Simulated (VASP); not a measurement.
# LaTiNO2 (I2_12_12_1) in VASP: single point with PBEsol

Aim: the single point of LaTiNO2 with PBEsol.

Everything below comes from runs of VASP 6.6.1. Logs are shortened: lines on timing, memory, paths and dates and some standing lists are left out, and cuts for length are marked.

### 1 The cell of the first run

It takes space group I2_12_12_1 (No. 24, orthorhombic). Conventional cell: a = 5.642 Å, b = 5.660 Å, c = 7.822 Å, α = 90.00°, β = 90.00°, γ = 90.00°. La (site symmetry 2) has 8 O at 2.43 to 3.23 Å and 4 N at 2.57 to 3.04 Å and 8 Ti at 3.34 to 3.53 Å within 3.6 Å. Ti (site symmetry 2) has 2 N at 1.94 Å and 4 O at 2.01 to 2.11 Å within 2.6 Å. Within 2.6 Å of N (site symmetry 2) lie 2 Ti at 1.94 Å and 2 La at 2.57 Å. Within 2.7 Å of O (site symmetry 2) lie 2 Ti at 2.01 Å and 1 La at 2.43 Å. Within 3.1 Å of O (site symmetry 2) lie 2 Ti at 2.11 Å and 4 La at 2.52 to 3.09 Å and 2 N at 2.82 Å and 6 O at 2.83 to 2.93 Å.

### 2 Single point, PBEsol

Contents of INCAR:

```
  ALGO = Normal
  EDIFF = 1E-6
  ENCUT = 600
  GGA = PS
  GGA_COMPAT = False
  ISIF = 2
  ISMEAR = 0
  LASPH = True
  LCHARG = False
  LMAXMIX = 6
  LREAL = False
  LWAVE = False
  NBANDS = 51
  NELM = 200
  PREC = Accurate
  SIGMA = 0.1
```

Contents of KPOINTS:

```
k-points
0
Gamma
  4 4 4
```

Contents of POSCAR:

```
LaTiNO2
1.0
   -2.8209060000      2.8301200000      3.9111500000
    2.8209060000     -2.8301200000      3.9111500000
    2.8209060000      2.8301200000     -3.9111500000
La Ti N O
2 2 2 4
Direct
    0.9909970000      0.7500000000      0.7409970000
    0.5090030000      0.2500000000      0.7590030000
    0.2500000000      0.5202710000      0.2702710000
    0.7500000000      0.9797290000      0.2297290000
    0.9612020000      0.7112020000      0.2500000000
    0.5387980000      0.7887980000      0.7500000000
    0.4200100000      0.7500000000      0.1700100000
    0.0799900000      0.2500000000      0.3299900000
    0.9527450000      0.2027450000      0.7500000000
    0.5472550000      0.2972550000      0.2500000000
```

Potentials or basis: VASP PAW PBE potentials, release 64 (La, Ti_sv, N, O).

Started as:

```
cat potpaw_PBE.64/La/POTCAR potpaw_PBE.64/Ti_sv/POTCAR potpaw_PBE.64/N/POTCAR potpaw_PBE.64/O/POTCAR > POTCAR
mpirun -np 1 vasp_std > vasp.out
```

OUTCAR:

```text
EDIFF = 1E-6
   ENCUT = 600
   GGA = PS
   ISIF = 2
   ISMEAR = 0
   LASPH = True
   LREAL = False
   NELM = 200
   PREC = Accurate

 ion  position               nearest neighbor table
   1  0.991  0.750  0.741-   7 2.43   9 2.52  10 2.52   6 2.57   5 2.57
   2  0.509  0.250  0.759-   8 2.43   9 2.52  10 2.52   6 2.57   5 2.57
   3  0.250  0.520  0.270-   5 1.94   6 1.94   7 2.01   8 2.01  10 2.11   9 2.11
   4  0.750  0.980  0.230-   5 1.94   6 1.94   7 2.01   8 2.01   9 2.11  10 2.11
   5  0.961  0.711  0.250-   3 1.94   4 1.94   1 2.57   2 2.57
   6  0.539  0.789  0.750-   3 1.94   4 1.94   2 2.57   1 2.57
   7  0.420  0.750  0.170-   3 2.01   4 2.01   1 2.43
   8  0.080  0.250  0.330-   3 2.01   4 2.01   2 2.43
   9  0.953  0.203  0.750-   3 2.11   4 2.11   2 2.52   1 2.52
  10  0.547  0.297  0.250-   3 2.11   4 2.11   2 2.52   1 2.52

  LATTYP: Found a body centered orthorhombic cell.
 ALAT       =     5.6418120000
 B/A-ratio  =     1.0032663265
 C/A-ratio  =     1.3864871782

  Lattice vectors:

 A1 = (  -2.8209060000,   2.8301200000,   3.9111500000)
 A2 = (   2.8209060000,  -2.8301200000,   3.9111500000)
 A3 = (   2.8209060000,   2.8301200000,  -3.9111500000)

Analysis of symmetry for initial positions (statically):
=====================================================================
 Subroutine PRICEL returns:
 Original cell was already a primitive cell.

 Routine SETGRP: Setting up the symmetry group for a
 body centered orthorhombic supercell.

 Subroutine GETGRP returns: Found  4 space group operations
 (whereof  1 operations were pure point group operations)
 out of a pool of  8 trial point group operations.

The static configuration has the point symmetry C_1 .
 The point group associated with its full space group is D_2 .

Analysis of symmetry for dynamics (positions and initial velocities):
=====================================================================
 Subroutine PRICEL returns:
 Original cell was already a primitive cell.

 Routine SETGRP: Setting up the symmetry group for a
 body centered orthorhombic supercell.

 Subroutine GETGRP returns: Found  4 space group operations
 (whereof  1 operations were pure point group operations)
 out of a pool of  8 trial point group operations.

The dynamic configuration has the point symmetry C_1 .
 The point group associated with its full space group is D_2 .

 Subroutine INISYM returns: Found  4 space group operations
 (whereof  1 operations are pure point group operations),
 and found     1 'primitive' translations

----------------------------------------------------------------------------------------

                                     Primitive cell

  volume of cell :     124.8987

  direct lattice vectors                    reciprocal lattice vectors
    -2.820906000  2.830120000  3.911150000     0.000000000  0.176670954  0.127839638
     2.820906000 -2.830120000  3.911150000     0.177248019  0.000000000  0.127839638
     2.820906000  2.830120000 -3.911150000     0.177248019  0.176670954  0.000000000

  length of vectors
     5.591438473  5.591438473  5.591438473     0.218072463  0.218540233  0.250258838

  position of ions in fractional coordinates (direct lattice)
     0.990997000  0.750000000  0.740997000
     0.509003000  0.250000000  0.759003000
     0.250000000  0.520271000  0.270271000
     0.750000000  0.979729000  0.229729000
     0.961202000  0.711202000  0.250000000
     0.538798000  0.788798000  0.750000000
     0.420010000  0.750000000  0.170010000
     0.079990000  0.250000000  0.329990000
     0.952745000  0.202745000  0.750000000
     0.547255000  0.297255000  0.250000000

  ion indices of the primitive-cell ions
   primitive index   ion index
                 1           1
                 2           2
                 3           3
                 4           4
                 5           5
                 6           6
                 7           7
                 8           8
                 9           9
                10          10

----------------------------------------------------------------------------------------

 KPOINTS: k-points

Automatic generation of k-mesh.
 Grid dimensions read from file:
 generate k-points for:    4    4    4

 Generating k-lattice:

  Cartesian coordinates                     Fractional coordinates (reciprocal lattice)
     0.000000000  0.044167738  0.031959909     0.250000000 -0.000000000  0.000000000
     0.044312005  0.000000000  0.031959909     0.000000000  0.250000000  0.000000000
     0.044312005  0.044167738  0.000000000     0.000000000 -0.000000000  0.250000000

  Length of vectors
     0.054518116  0.054635058  0.062564710

  Shift w.r.t. Gamma in fractional coordinates (k-lattice)
     0.000000000  0.000000000  0.000000000

 Subroutine IBZKPT returns following result:
 ===========================================

 Found     18 irreducible k-points:

 Following reciprocal coordinates:
            Coordinates               Weight
  0.000000  0.000000  0.000000      1.000000
  0.250000 -0.000000  0.000000      4.000000
  0.500000 -0.000000  0.000000      2.000000
 -0.000000  0.250000  0.000000      4.000000
  0.250000  0.250000  0.000000      8.000000
  0.500000  0.250000  0.000000      8.000000
[... 10 lines left out ...]
 -0.250000 -0.250000  0.250000      2.000000
  0.500000  0.500000  0.500000      1.000000
   k-points           NKPTS =     18   k-points in BZ     NKDIM =     18   number of bands    NBANDS=     51
   number of dos      NEDOS =    301   number of ions     NIONS =     10
   total plane-waves  NPLWV = 110592
   dimension x,y,z NGX =    48 NGY =   48 NGZ =   48
   dimension x,y,z NGXF=    96 NGYF=   96 NGZF=   96
   ions per type =               2   2   2   4
   NGX,Y,Z   is equivalent  to a cutoff of  14.27, 14.27, 14.27 a.u.
   NGXF,Y,Z  is equivalent  to a cutoff of  28.54, 28.54, 28.54 a.u.
 SYSTEM =  unknown system
   PREC   = accura    normal or accurate (medium, high low for compatibility)
   ISTART =      0    job   : 0-new  1-cont  2-samecut
   ICHARG =      2    charge: 1-file 2-atom 10-const
   ISPIN  =      1    spin polarized calculation?
   LNONCOLLINEAR =      F non collinear calculations
   LSORBIT =      F    spin-orbit coupling
   LASPH  =      T    aspherical Exc in radial PAW
   ENCUT  =  600.0 eV  44.10 Ry    6.64 a.u.  11.17 11.17 11.17*2*pi/ulx,y,z
   NELM   =    200;   NELMIN=  2; NELMDL= -5     # of ELM steps
   EDIFF  = 0.1E-05   stopping-criterion for ELM
   LREAL  =      F    real-space projection
   EDIFFG = 0.1E-04   stopping-criterion for IOM
   NSW    =      0    number of steps for IOM
   IBRION =     -1    ionic relax: 0-MD 1-quasi-New 2-CG
   NFREE  =      0    steps in history (QN), initial steepest desc. (CG)
   ISIF   =      2    stress and relaxation
   ISYM   =      2    0-nonsym 1-usesym 2-fastsym
   POTIM  = 0.5000    time-step for ionic-motion
   TEBEG  =    0.0;   TEEND  =   0.0 temperature during run
   PSTRESS=    0.0 pullay stress
   NELECT =      80.0000    total number of electrons
   NUPDOWN=      -1.0000    fix difference up-down
   EMIN   =  10.00;   EMAX   =-10.00  energy-range for DOS
   EFERMI =   0.00;   METHOD = LEGACY
   ISMEAR =     0;   SIGMA  =   0.10  broadening in eV -4-tet -1-fermi 0-gaus
   EFERMI_NEDOS =   21; number of points for ismear=-14 and -15
   IALGO  =     38    algorithm
   IMIX   =      4    mixing-type and parameters
     AMIX     =   0.40;   BMIX     =  1.00
     AMIX_MAG =   1.60;   BMIX_MAG =  1.00
  volume/ion in A,a.u.               =      12.49        84.29
  Fermi-wavevector in a.u.,A,eV,Ry     =   1.411190  2.666763 27.095424  1.991457
  Thomas-Fermi vector in A             =   2.533067
   LORBIT       =      0    0 simple, 1 ext, 2 COOP (PROOUT), +10 PAW based schemes
   GGA     = PS    functional components
   LHFCALC =     F    Hartree Fock is set to
   AEXX    =    0.0000 exact exchange contribution
   IVDW    =     0    specifies the selected vdW correction
   LEPSILON=     F    determine dielectric tensor
   LRPA    =     F    only Hartree local field effects (RPA)
 non-spin polarized calculation
 Gauss-broadening in eV      SIGMA  =   0.10
  energy-cutoff  :      600.00
  volume of cell :      124.90
 maximum number of plane-waves:      4191
 NGX is ok and might be reduce to    48
   NGX = 23   NGY = 23   NGZ = 23

 number of electron      79.9999993 magnetization

 Free energy of the ion-electron system (eV)
  ---------------------------------------------------
  ext. energy  EPLUGINS =         0.00000000
  ---------------------------------------------------
  free energy    TOTEN  =       -93.42527220 eV

  energy without entropy =      -93.42527220  energy(sigma->0) =      -93.42527220

 E-fermi :   8.2136     XC(G=0): -11.7779

 val. band max:        7.7313913221   @ k =   0.5000   0.5000   0.5000
 cond. band min:       9.0076054930   @ k =   0.0000   0.0000   0.0000
 fundamental gap:      1.2762141709
 Fermi energy:         8.2135726267

 k-point     1 :       0.0000    0.0000    0.0000
  band No.  band energies     occupation
      1     -48.7918      2.00000
      2     -48.7881      2.00000
      3     -25.2902      2.00000
      4     -25.2307      2.00000
      5     -25.1647      2.00000
      6     -25.1373      2.00000
[... 43 lines left out ...]
     50      11.5490      0.00000
     51      11.7322      0.00000

 k-point     2 :       0.2500   -0.0000    0.0000
  band No.  band energies     occupation
      1     -48.7912      2.00000
      2     -48.7886      2.00000
      3     -25.2820      2.00000
      4     -25.2407      2.00000
      5     -25.1601      2.00000
      6     -25.1379      2.00000
[... 856 lines left out ...]
 k-point    18 :       0.5000    0.5000    0.5000
  band No.  band energies     occupation
      1     -48.7902      2.00000
      2     -48.7896      2.00000
      3     -25.3055      2.00000
      4     -25.2255      2.00000
      5     -25.1681      2.00000
      6     -25.1429      2.00000
[... 43 lines left out ...]
     50      11.7468      0.00000
     51      11.7784      0.00000

------------------------ aborting loop because EDIFF is reached ----------------------------------------

  FORCE on cell =-STRESS in cart. coord.  units (eV):
  Direction    XX          YY          ZZ          XY          YZ          ZX
  --------------------------------------------------------------------------------------
  -------------------------------------------------------------------------------------
  Total       -4.9076279     -5.2003605     -5.1667705      0.0000000      0.0000000      0.0000000
  in kB      -62.9541380    -66.7092575    -66.2783708      0.0000000      0.0000000      0.0000000
  external PRESSURE =     -65.3139221 kB  Pullay stress =       0.0000000 kB

 VOLUME and BASIS-vectors are now :
 -----------------------------------------------------------------------------
  energy-cutoff  :      600.00
  volume of cell :      124.90
      direct lattice vectors                 reciprocal lattice vectors
    -2.820906000  2.830120000  3.911150000     0.000000000  0.176670954  0.127839638
     2.820906000 -2.830120000  3.911150000     0.177248019  0.000000000  0.127839638
     2.820906000  2.830120000 -3.911150000     0.177248019  0.176670954  0.000000000

 POSITION                                       TOTAL-FORCE (eV/Angst)
 -----------------------------------------------------------------------------------
      1.41045      2.77916      3.91115         0.000000     -0.035719      0.000000
      1.41045      2.88108      0.00000         0.000000      0.035719      0.000000
      1.52482      0.00000      1.95557         0.003799     -0.000000      0.000000
      1.29609     -0.00000      5.86673        -0.003799     -0.000000      0.000000
     -0.00000      1.41506      5.56324        -0.000000      0.000000      0.059940
      2.82091      1.41506      2.25906        -0.000000     -0.000000     -0.059940
      1.41045     -0.45276      3.91115         0.000000      0.093259      0.000000
      1.41045      0.45276      0.00000         0.000000     -0.093259     -0.000000
      0.00000      4.24518      1.58593        -0.000000     -0.000000     -0.073571
      0.00000      1.41506      2.32522         0.000000     -0.000000      0.073571
 -----------------------------------------------------------------------------------
    total drift:                                0.000000      0.000000     -0.000000

  FREE ENERGIE OF THE ION-ELECTRON SYSTEM (eV)
  ---------------------------------------------------
  free  energy   TOTEN  =       -93.4252721997 eV

  energy  without entropy=      -93.4252721997  energy(sigma->0) =      -93.42527220
```

Wall time 4.3 min (1 thread of Intel Xeon 8481C, shared host); peak memory 0.43 GiB.

Results:

| Quantity | Value |
| --- | --- |
| Free energy | -93.4253 eV |
| Pressure | -6.5 GPa |
| Largest force | 0.093 eV/Å |
| Band gap on the k mesh | 1.28 eV (least direct gap 1.34 eV) |

Forces on the atoms (eV/Å):
```
La   0.000 -0.036  0.000
La   0.000  0.036  0.000
Ti   0.004  0.000  0.000
Ti  -0.004  0.000  0.000
N    0.000  0.000  0.060
N    0.000  0.000 -0.060
O    0.000  0.093  0.000
O    0.000 -0.093  0.000
O    0.000  0.000 -0.074
O    0.000  0.000  0.074
```

Caveat: the cell stands under tension; the PAW data sets were made with another functional, which shifts forces and pressure a little; spin-orbit coupling is left out, which moves the levels of the heavy elements.
